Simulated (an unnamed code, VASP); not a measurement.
# AlCdInS4: VASP beside the unnamed code, part 2 of 2

Wanted: the spread between two codes on one cell, functional and k mesh. Of the first pair: The structure shown is the start of the unnamed-code relaxation below; VASP solves that cell, so the two are compared at the walk's first step.

VASP 6.6.1 and the unnamed code.

So far: Starting point; the unnamed code: relaxation, PBEsol with D3(BJ).

**3. VASP: single point, PBEsol with D3(BJ), start cell, pair 1**

Level of this step: VASP Kohn-Sham DFT of a periodic cell, PBEsol with D3(BJ), VASP PAW PBE potentials, recommended; plane waves and PAW (S, Al, Cd, In_d) (VASP).

The same cell, functional, mesh and smearing now go to VASP, with its own data sets.

Lines of VASP's logs that name or quote its potential files are left out.

INCAR

```
SYSTEM = AlCdInS4
  ALGO = Normal
  DIPOL = 0.5 0.5 0.506
  EDIFF = 1E-6
  ENCUT = 520
  GGA = PS
  IDIPOL = 3
  ISIF = 2
  ISMEAR = -1
  IVDW = 12
  LASPH = .TRUE.
  LCHARG = .FALSE.
  LDIPOL = .TRUE.
  LREAL = .FALSE.
  LWAVE = .FALSE.
  NBANDS = 35
  NELM = 60
  PREC = Accurate
  SIGMA = 0.02
```

POSCAR

```
AlCdInS4
1.0
    3.8989459090      0.0000000000      0.0000000000
   -1.9494729550      3.3765862050      0.0000000000
    0.0000000000      0.0000000000     24.5280058214
S Al Cd In
4 1 1 1
Direct
    0.3333333330      0.6666666670      0.6942270780
    0.0000000000      0.0000000000      0.5694134990
    0.6666666670      0.3333333330      0.4510367960
    0.3333333330      0.6666666670      0.3057729220
    0.0000000000      0.0000000000      0.6584892260
    0.3333333330      0.6666666670      0.5100669070
    0.6666666670      0.3333333330      0.3531915620
```

KPOINTS

```
k-points
0
G
  6 6 1
  0 0 0
```

Potentials, in the order of the species: S, Al, Cd and In_d (PBE family, release 64).

Launch:

```console
> mpirun -np 1 vasp_std > vasp.out
```

Numbers of over 12 decimals in the logs are rounded to 6 here.

Log:

```text
[banner, memory and clock lines left out]
POSCAR found type information on POSCAR S AlCdIn
 POSCAR found :  4 types and       7 ions
|                                                                             |
|                                                                             |
|     You enforced a specific xc type in the INCAR file but a different       |
|     [... a line on the potential file left out ...]
|     I HOPE YOU KNOW WHAT YOU ARE DOING!                                     |
|                                                                             |

 LDA part: xc-table for (Slater+PW92), standard interpolation
 POSCAR, INCAR and KPOINTS ok, starting setup
 FFT: planning ... GRIDC
 FFT: planning ... GRID_SOFT
 FFT: planning ... GRID
 WAVECAR not read
 entering main loop
N       E                     dE             d eps       ncg     rms          rms(c)
DAV:   1     0.415531488153E+03    0.41553E+03   -0.21194E+04   490   0.125E+03
DAV:   2     0.222656481864E+02   -0.39327E+03   -0.37623E+03   561   0.303E+02
DAV:   3    -0.297642101916E+02   -0.52030E+02   -0.51404E+02   612   0.120E+02
DAV:   4    -0.321802181923E+02   -0.24160E+01   -0.24050E+01   604   0.294E+01
DAV:   5    -0.322880743247E+02   -0.10786E+00   -0.10778E+00   724   0.599E+00    0.128E+01
DAV:   6    -0.306861617543E+02    0.16019E+01   -0.29830E+00   697   0.237E+01    0.951E+00
DAV:   7    -0.306123694378E+02    0.73792E-01   -0.20042E+00   740   0.832E+00    0.269E+00
DAV:   8    -0.305792475143E+02    0.33122E-01   -0.32995E-01   708   0.494E+00    0.129E+00
DAV:   9    -0.305793498313E+02   -0.10232E-03   -0.24915E-02   593   0.110E+00    0.498E-01
DAV:  10    -0.305792733040E+02    0.76527E-04   -0.25885E-03   748   0.358E-01    0.263E-01
DAV:  11    -0.305793311597E+02   -0.57856E-04   -0.97775E-04   660   0.233E-01    0.593E-02
DAV:  12    -0.305793253689E+02    0.57908E-05   -0.23748E-04   676   0.109E-01    0.461E-02
DAV:  13    -0.305793378771E+02   -0.12508E-04   -0.24760E-05   652   0.339E-02    0.297E-02
DAV:  14    -0.305793649117E+02   -0.27035E-04   -0.34716E-05   574   0.335E-02    0.141E-02
[...]
DAV:  18    -0.305794381366E+02   -0.10304E-04   -0.15500E-06   486   0.355E-03    0.247E-03
DAV:  19    -0.305794439608E+02   -0.58241E-05   -0.46219E-07   427   0.198E-03    0.803E-04
DAV:  20    -0.305794460676E+02   -0.21068E-05   -0.18398E-07   433   0.146E-03    0.602E-04
DAV:  21    -0.305794499997E+02   -0.39321E-05   -0.42333E-08   414   0.879E-04    0.276E-04
DAV:  22    -0.305794541815E+02   -0.41818E-05   -0.79990E-08   414   0.910E-04    0.468E-04
DAV:  23    -0.305794553869E+02   -0.12054E-05   -0.17900E-08   377   0.619E-04    0.266E-04
DAV:  24    -0.305794565483E+02   -0.11615E-05   -0.18383E-08   403   0.371E-04    0.164E-04
DAV:  25    -0.305794571899E+02   -0.64153E-06   -0.82126E-09   377   0.291E-04
   1 F= -.32069489E+02 E0= -.32069489E+02  d E =-.693823E-10
```

Hardware: 1 MPI rank of an x86-64 processor (model not recorded), shared host.

Parts of OUTCAR (step 3):

```text
 ion  position               nearest neighbor table
   1  0.333  0.667  0.694-   5 2.42   5 2.42   5 2.42
   2  0.000  0.000  0.569-   5 2.18   6 2.68   6 2.68   6 2.68
   3  0.667  0.333  0.451-   7 2.40   6 2.68   6 2.68   6 2.68
   4  0.333  0.667  0.306-   7 2.53   7 2.53   7 2.53
   5  0.000  0.000  0.658-   2 2.18   1 2.42   1 2.42   1 2.42
   6  0.333  0.667  0.510-   3 2.68   3 2.68   3 2.68   2 2.68   2 2.68   2 2.68
   7  0.667  0.333  0.353-   3 2.40   4 2.53   4 2.53   4 2.53

----------------------------------------------------------------------------------------

  volume of cell :     322.9143

  direct lattice vectors                    reciprocal lattice vectors
     3.898945909  0.000000000  0.000000000     0.256479578  0.148078553  0.000000000
    -1.949472955  3.376586205  0.000000000     0.000000000  0.296157106  0.000000000
     0.000000000  0.000000000 24.528005821     0.000000000  0.000000000  0.040769723

 Following reciprocal coordinates:
            Coordinates               Weight
  0.000000  0.000000  0.000000      1.000000
  0.166667  0.000000  0.000000      6.000000
  0.333333  0.000000  0.000000      6.000000
  0.500000  0.000000  0.000000      3.000000
[...]
9     -12.3925      2.00000
     10      -8.3526      2.00000
     11      -8.3400      2.00000
     12      -8.2066      2.00000
     13      -8.0237      2.00000
     14      -8.0110      2.00000
     15      -6.2409      2.00000
     16      -5.4456      2.00000
     17      -4.3858      2.00000
     18      -3.7738      2.00000
     19      -3.7388      2.00000
     20      -3.5142      2.00000
     21      -2.8155      2.00000
     22      -2.4728      2.00000
     23      -2.1680      2.00000
     24      -1.6035      2.00000
     25      -1.5436      2.00000
     26      -0.8560      2.00000
     27       0.9454      0.00000
     28       1.3423      0.00000
     29       2.6628      0.00000
     30       3.2084      0.00000
     31       3.5205      0.00000
     32       4.0874      0.00000
     33       4.2823      0.00000
     34       4.4751      0.00000
     35       4.7009      0.00000

 k-point     3 :       0.3333    0.0000    0.0000
  band No.  band energies     occupation
      1     -15.6752      2.00000
      2     -15.4333      2.00000
      3     -15.2999      2.00000
      4     -15.2462      2.00000
      5     -15.1902      2.00000
      6     -13.8267      2.00000
      7     -13.2011      2.00000
      8     -12.7236      2.00000
      9     -12.3401      2.00000
     10      -8.3009      2.00000
     11      -8.2770      2.00000
     12      -8.0427      2.00000
     13      -7.9985      2.00000
     14      -7.9682      2.00000
     15      -6.6283      2.00000
     16      -6.3346      2.00000
     17      -4.9429      2.00000
     18      -4.3850      2.00000
     19      -4.1333      2.00000
     20      -4.0383      2.00000
     21      -3.2976      2.00000
     22      -3.0773      2.00000
     23      -2.8945      2.00000
     24      -2.1208      2.00000
     25      -2.1112      2.00000
     26      -0.9269      2.00000
     27       1.0446      0.00000
     28       1.3741      0.00000
     29       1.9818      0.00000
     30       2.9194      0.00000
     31       3.9353      0.00000
     32       4.3975      0.00000
     33       4.8651      0.00000
     34       4.8987      0.00000
     35       5.4178      0.00000

 k-point     4 :       0.5000    0.0000    0.0000
  band No.  band energies     occupation
      1     -15.7309      2.00000
      2     -15.4249      2.00000
      3     -15.2879      2.00000
      4     -15.2549      2.00000
      5     -15.1780      2.00000
      6     -13.5842      2.00000
      7     -12.7868      2.00000
      8     -12.6160      2.00000
      9     -12.3090      2.00000
     10      -8.3123      2.00000
     11      -8.2682      2.00000
     12      -8.0390      2.00000
     13      -7.9180      2.00000
     14      -7.8890      2.00000
     15      -7.1004      2.00000
     16      -6.8822      2.00000
     17      -4.9404      2.00000
     18      -4.8557      2.00000
     19      -4.3038      2.00000
     20      -3.7924      2.00000
     21      -3.5119      2.00000
     22      -3.5052      2.00000
     23      -2.9939      2.00000
     24      -2.3606      2.00000
     25      -2.3589      2.00000
     26      -0.9669      2.00000
     27       0.7619      0.00000
     28       1.2141      0.00000
     29       1.5903      0.00000
     30       2.5664      0.00000
     31       3.6943      0.00000
     32       4.2989      0.00000
     33       4.8487      0.00000
     34       5.3960      0.00000
     35       5.5240      0.00000

 k-point     5 :       0.1667    0.1667    0.0000
  band No.  band energies     occupation
      1     -15.6406      2.00000
      2     -15.4375      2.00000
      3     -15.3121      2.00000
      4     -15.2372      2.00000
      5     -15.1991      2.00000
      6     -13.9360      2.00000
      7     -13.3806      2.00000
      8     -12.7907      2.00000
      9     -12.3547      2.00000
     10      -8.2918      2.00000
     11      -8.2685      2.00000
     12      -8.1089      2.00000
     13      -8.0229      2.00000
     14      -7.9862      2.00000
     15      -6.3826      2.00000
     16      -5.9789      2.00000
     17      -4.8093      2.00000
     18      -4.3427      2.00000
     19      -4.1148      2.00000
     20      -3.9703      2.00000
     21      -3.5228      2.00000
     22      -2.7568      2.00000
     23      -2.6341      2.00000
     24      -2.5689      2.00000
     25      -1.4972      2.00000
     26      -1.3437      2.00000
     27       1.5980      0.00000
     28       2.2929      0.00000
     29       2.5463      0.00000
     30       2.8704      0.00000
     31       3.5223      0.00000
     32       4.0011      0.00000
     33       4.3412      0.00000
     34       4.9288      0.00000
     35       5.0169      0.00000

------------------------ aborting loop because EDIFF is reached ----------------------------------------

 vacuum level on the upper side and lower side of the slab       (xc-potential included)        -0.242        -0.059

 Edisp (eV)   -1.49003

 E8    (eV) :    -0.9635

  FORCE on cell =-STRESS in cart. coord.  units (eV):
  Direction    XX          YY          ZZ          XY          YZ          ZX
  --------------------------------------------------------------------------------------
  augment   120.58139   120.58142   120.43209     0.00002    -0.00000     0.00000
  -------------------------------------------------------------------------------------
  Total      -4.49786    -4.49786    -3.77757     0.00000     0.00000     0.00000
  in kB     -22.31665   -22.31665   -18.74284     0.00000     0.00000     0.00000
  external pressure =      -21.13 kB  Pullay stress =        0.00 kB

 VOLUME and BASIS-vectors are now :
 -----------------------------------------------------------------------------
  energy-cutoff  :      520.00
  volume of cell :      322.91
      direct lattice vectors                 reciprocal lattice vectors
     3.898945909  0.000000000  0.000000000     0.256479578  0.148078553  0.000000000
    -1.949472955  3.376586205  0.000000000     0.000000000  0.296157106  0.000000000
     0.000000000  0.000000000 24.528005821     0.000000000  0.000000000  0.040769723

 POSITION                                       TOTAL-FORCE (eV/Angst)
 -----------------------------------------------------------------------------------
     -0.00000      2.25106     17.02801         0.000000     -0.000000     -0.114808
      0.00000      0.00000     13.96658        -0.000000     -0.000000     -0.180430
      1.94947      1.12553     11.06303        -0.000000      0.000000      0.158942
     -0.00000      2.25106      7.50000         0.000000     -0.000000      0.292481
      0.00000      0.00000     16.15143        -0.000000     -0.000000     -0.221096
     -0.00000      2.25106     12.51092        -0.000000     -0.000000     -0.049361
      1.94947      1.12553      8.66308         0.000000      0.000000      0.114272
 -----------------------------------------------------------------------------------
    total drift:                                0.000001     -0.000001     -0.000918

  FREE ENERGIE OF THE ION-ELECTRON SYSTEM (eV)
  ---------------------------------------------------
  free  energy   TOTEN  =       -32.0694892957 eV

  energy  without entropy=      -32.0694892956  energy(sigma->0) =      -32.06948930

 vacuum level on the upper side and lower side of the slab         4.295         4.479

[... 2 further parts left out ...]
```

**4. Differences**

Known differences besides the potentials themselves: the data sets hold 60 valence electrons in the unnamed code (on its default PAW (the set named soft_2) files) and 52 in VASP; the cutoff is 420 eV in the unnamed code and 520 eV in VASP; the unnamed code makes its cores anew for this functional, VASP keeps those of its PBE data sets. Total energies have different zeros and are not compared.

Forces (eV/Å; atoms numbered as in POSCAR):

| atom | unnamed code x, y, z | VASP x, y, z |
| --- | --- | --- |
| S1 | 0.000, 0.000, -0.122 | 0.000, 0.000, -0.115 |
| S2 | 0.000, 0.000, -0.220 | 0.000, 0.000, -0.180 |
| S3 | 0.000, 0.000, 0.207 | 0.000, 0.000, 0.159 |
| S4 | 0.000, 0.000, 0.301 | 0.000, 0.000, 0.292 |
| Al5 | 0.000, 0.000, -0.216 | 0.000, 0.000, -0.221 |
| Cd6 | 0.000, 0.000, -0.049 | 0.000, 0.000, -0.049 |
| In7 | 0.000, 0.000, 0.098 | 0.000, 0.000, 0.114 |

The forces differ by 14 meV/Å r.m.s., which is 14.0 % of the r.m.s. force of 0.103 eV/Å (both taken over all components). Where the cell holds vacuum, a pressure given here is an average over it and none of the material.

**5. The unnamed code: relaxation, PBEsol with D3(BJ)**

This run makes the geometry at which the two programs are then compared.

The structure compared here is the end of the unnamed-code relaxation.

This is the run of step 2 again, met here at its other cell.

**6. VASP: single point, PBEsol with D3(BJ), cell relaxed in part, pair 2**

The same cell, functional, mesh and smearing now go to VASP, with its own data sets.

INCAR

```
SYSTEM = AlCdInS4
ALGO = Normal
DIPOL = 0.5 0.5 0.506
EDIFF = 1E-6
ENCUT = 520
GGA = PS
IDIPOL = 3
ISIF = 2
ISMEAR = -1
IVDW = 12
LASPH = .True.
LCHARG = .True.
LDIPOL = .True.
LELF = .True.
LREAL = .False.
LVACPOTAV = .True.
LVHAR = .True.
LWAVE = .False.
NBANDS = 35
NELM = 100
PREC = Accurate
SIGMA = 0.02
```

POSCAR

```
AlCdInS4
1.0
    3.7929543676      0.0000000003      0.0000000000
   -1.8964771841      3.2847948376      0.0000000000
    0.0000000000      0.0000000000     24.5280058214
S Al Cd In
4 1 1 1
Direct
    0.3333333333      0.6666666667      0.6925692511
    0.0000000000      0.0000000000      0.5675947986
    0.6666666667      0.3333333333      0.4525510884
    0.3333333333      0.6666666667      0.3079392969
    0.0000000000      0.0000000000      0.6556328597
    0.3333333333      0.6666666667      0.5096988869
    0.6666666667      0.3333333333      0.3562118084
```

KPOINTS

```
k-points
0
Gamma
  6 6 1
  0 0 0
```

Launch:

```console
> mpirun -np 1 vasp_std > vasp.out
```

Log:

```text
[banner, memory and clock lines left out]
POSCAR found type information on POSCAR S AlCdIn
[...]
[... a notice as in an earlier step ...]

 LDA part: xc-table for (Slater+PW92), standard interpolation
 POSCAR, INCAR and KPOINTS ok, starting setup
[...]
entering main loop
N       E                     dE             d eps       ncg     rms          rms(c)
DAV:   1     0.408019387318E+03    0.40802E+03   -0.21554E+04   506   0.127E+03
DAV:   2     0.178778435131E+02   -0.39014E+03   -0.37406E+03   580   0.302E+02
DAV:   3    -0.300771848039E+02   -0.47955E+02   -0.47516E+02   604   0.117E+02
DAV:   4    -0.322141042788E+02   -0.21369E+01   -0.21287E+01   601   0.279E+01
[...]
DAV:  23    -0.306284803785E+02   -0.16944E-05   -0.28388E-08   392   0.731E-04    0.208E-04
DAV:  24    -0.306284820170E+02   -0.16385E-05   -0.27918E-08   406   0.597E-04    0.207E-04
DAV:  25    -0.306284825674E+02   -0.55042E-06   -0.95613E-09   366   0.368E-04
   1 F= -.32220348E+02 E0= -.32220348E+02  d E =-.123944E-11
[... lines that VASP prints between these steps are left out, but for these:]
|                                                                             |
|           W    W    AA    RRRRR   N    N  II  N    N   GGGG   !!!           |
|           W    W   A  A   R    R  NN   N  II  NN   N  G    G  !!!           |
|           W    W  A    A  R    R  N N  N  II  N N  N  G       !!!           |
|           W WW W  AAAAAA  RRRRR   N  N N  II  N  N N  G  GGG   !            |
|           WW  WW  A    A  R   R   N   NN  II  N   NN  G    G                |
|           W    W  A    A  R    R  N    N  II  N    N   GGGG   !!!           |
|                                                                             |
|     Did not find any points to average over, which means that no vacuum     |
|     field-free region was found. Please increase the size of  your cell     |
|     in the dimension of the dipole correction to obtain accurate            |
|     workfunction values.                                                    |
|                                                                             |
```

Parts of OUTCAR (step 6):

```text
 Edisp (eV)   -1.59186

 POSITION                                       TOTAL-FORCE (eV/Angst)
 -----------------------------------------------------------------------------------
     -0.00000      2.18986     16.98734        -0.000000     -0.000000      0.012440
      0.00000      0.00000     13.92197        -0.000000      0.000000      0.045452
      1.89648      1.09493     11.10018         0.000000     -0.000000     -0.060573
     -0.00000      2.18986      7.55314        -0.000000     -0.000000     -0.006346
      0.00000      0.00000     16.08137         0.000000      0.000000     -0.008047
     -0.00000      2.18986     12.50190        -0.000000      0.000000      0.001042
      1.89648      1.09493      8.73717        -0.000000      0.000000      0.016032
 -----------------------------------------------------------------------------------
    total drift:                                0.000000      0.000000     -0.001344

  FREE ENERGIE OF THE ION-ELECTRON SYSTEM (eV)
  ---------------------------------------------------
  free  energy   TOTEN  =       -32.2203475007 eV

  energy  without entropy=      -32.2203475007  energy(sigma->0) =      -32.22034750
```

**7. Comparison**

What differs besides the data sets and the points named for the pairs above, as far as they apply: the data sets hold 60 valence electrons in the unnamed code (on its default PAW (the set named soft_2) files) and 52 in VASP; the unnamed code's pressure holds a Pulay correction, VASP's none. Total energies have different zeros and are not compared.

Both answers:

| quantity | unnamed code | VASP | difference |
| --- | --- | --- | --- |
| pressure (GPa) | -0.02 | 0.06 | -0.07 |
| gap on the k mesh (eV) | 1.076 | 1.092 | -0.016 |

The largest component of a force difference here is 67 meV/Å. A gap on the mesh is an upper bound, since the band edges may lie between its points. Where the cell holds vacuum, a pressure given here is an average over it and none of the material.

**8. What came out**

* r.m.s. force difference (single point, PBEsol with D3(BJ), start cell, pair 1): 14 meV/Å
* r.m.s. force difference (single point, PBEsol with D3(BJ), cell relaxed in part, pair 2): 19 meV/Å

What this shows: The r.m.s. force difference is 19 meV/Å (single point, PBEsol with D3(BJ), cell relaxed in part, pair 2), beyond the 12 meV/Å picked in this series as the mark of a large difference. The data sets hold unlike numbers of valence electrons (60 in the unnamed code and 52 in VASP), so part of the differences may come from the potentials. What causes the difference of the single point, PBEsol with D3(BJ), start cell, pair 1 pair stays open here. What causes the difference of the single point, PBEsol with D3(BJ), cell relaxed in part, pair 2 pair stays open here. Such differences can come from data sets, numerical settings and the points named under the comparisons, not from the functional's error against experiment.

[Lines on the potential files, build, host, timing and source positions are cut from VASP's logs without a mark.]

[Logs are printed without paths, hosts, clocks, repeated set-up lines and the standing remarks that a program may print on its own settings, such as how far it seeks lower states.]

[Hosts, paths, dates, database ids (printed as entryN), source tags and the programs' standing remarks are cut or masked in the printed files.]

[VASP runs that did not converge can be left out without a line of their own.]
